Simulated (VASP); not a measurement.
The system is BaCuSeO.

```
Ba Se Cu O
1.0
     4.30966    0.00000    0.00000
     0.00000    4.30966    0.00000
     0.00000    0.00000    9.78156
Ba Se Cu O
2 2 2 2
Direct
  0.49566 0.00992 0.35934
  0.98680 0.50798 0.63609
  0.00541 0.49274 0.13121
  0.49015 0.99906 0.86366
  0.00824 0.99477 0.01507
  0.50824 0.50432 0.99606
  0.97738 0.00800 0.49847
  0.50051 0.51599 0.49953
```

The cell comes from a database or a generator and needn't be the stable form of this composition.

The cell isn't the ideal one: atoms moved at random, drawn with an rms of 0.1 Å.

| Item | Value |
| --- | --- |
| Program | VASP 6.6.1 |
| Task | relaxation of cell and atoms |
| Functional | RPBE |
| Dispersion | D3(BJ) |
| Potentials or basis | VASP PAW PBE potentials, release 54 (Ba_sv, Se, Cu, O) |
| Cutoff | 600 eV |
| k mesh | 5 × 5 × 3 |
| Occupations | fermi-dirac, width 0.02 eV |
| Spin | no spin polarisation |

At the start: pressure -12.0 GPa; volume 22.71 Å³/atom.

How do energy, volume and symmetry change on relaxing?

Over 29 steps the energy falls by 451.8 meV/atom and the volume is 15.61 Å³/atom (-31.3 %); space group P4/nmm (No. 129, to 0.05 Å).

The path:
```csv
step,energy change (eV),largest force (eV/Å),pressure (GPa),volume (Å³)
1,0.0000,0.5959,-11.95,181.67
2,-1.4793,3.6594,5.41,140.67
3,-1.5872,2.8744,0.38,147.52
4,-2.5283,2.0618,2.03,136.11
5,-2.0809,1.9585,21.16,114.75
6,-2.7737,1.7675,6.84,128.38
7,-2.7989,1.8044,9.23,125.08
8,-3.2039,0.8716,-1.60,131.49
9,-3.2285,0.6555,0.32,130.14
10,-3.2973,0.3709,-0.20,130.52
11,-3.3462,0.3578,-0.98,131.18
12,-3.4071,0.2713,0.01,129.57
13,-3.4579,0.5584,2.19,126.70
14,-3.4917,0.5075,1.60,126.90
15,-3.5553,0.3966,-0.14,127.34
16,-3.5099,0.4433,-2.79,127.57
17,-3.5670,0.3954,-0.95,127.49
18,-3.5856,0.2883,-0.68,126.79
19,-3.6017,0.2066,-0.01,125.42
20,-3.6018,0.2138,0.11,125.29
21,-3.6073,0.1527,-0.05,125.19
22,-3.6105,0.1657,-0.15,125.03
23,-3.6129,0.0679,0.09,124.74
24,-3.6132,0.0545,0.23,124.58
25,-3.6137,0.0504,-0.08,124.90
26,-3.6137,0.0503,-0.16,124.95
27,-3.6141,0.0204,-0.10,124.90
28,-3.6142,0.0194,0.01,124.87
29,-3.6143,0.0094,-0.04,124.88
```

Final structure:
```xyz
8
Lattice="4.2341 0.0000 -0.0026 0.0000 4.2299 0.0029 0.0029 -0.0036 6.9729" Properties=species:S:1:pos:R:3 pbc="T T T"
Ba    2.1038    0.0157    2.2914
Ba    4.2212    2.1302    4.6783
Se    4.2192    2.1307    1.1804
Se    2.1059    0.0145    5.7889
Cu    4.2240    0.0140    6.9697
Cu    2.1038    2.1288    6.9731
O     4.2213    0.0165    3.4797
O     2.1035    2.1299    3.4894
```

Caveat: the volume moved by over 15 % at a fixed basis, so the end points are rough; the PAW data sets were made with another functional, which shifts forces and pressure a little; the run has no spin polarisation; pairwise dispersion overbinds metals, which lowers pressure and volume.

The RPBE+D3(BJ) cell relaxation behind this (8 atoms in its input) took 2.2 h (wall time) on one MPI rank of Intel Xeon Platinum 8259CL (Skylake/Cascade Lake). Command: `mpirun -np 1 vasp_std > vasp.out`. The host was shared with other jobs, which can slow a run.
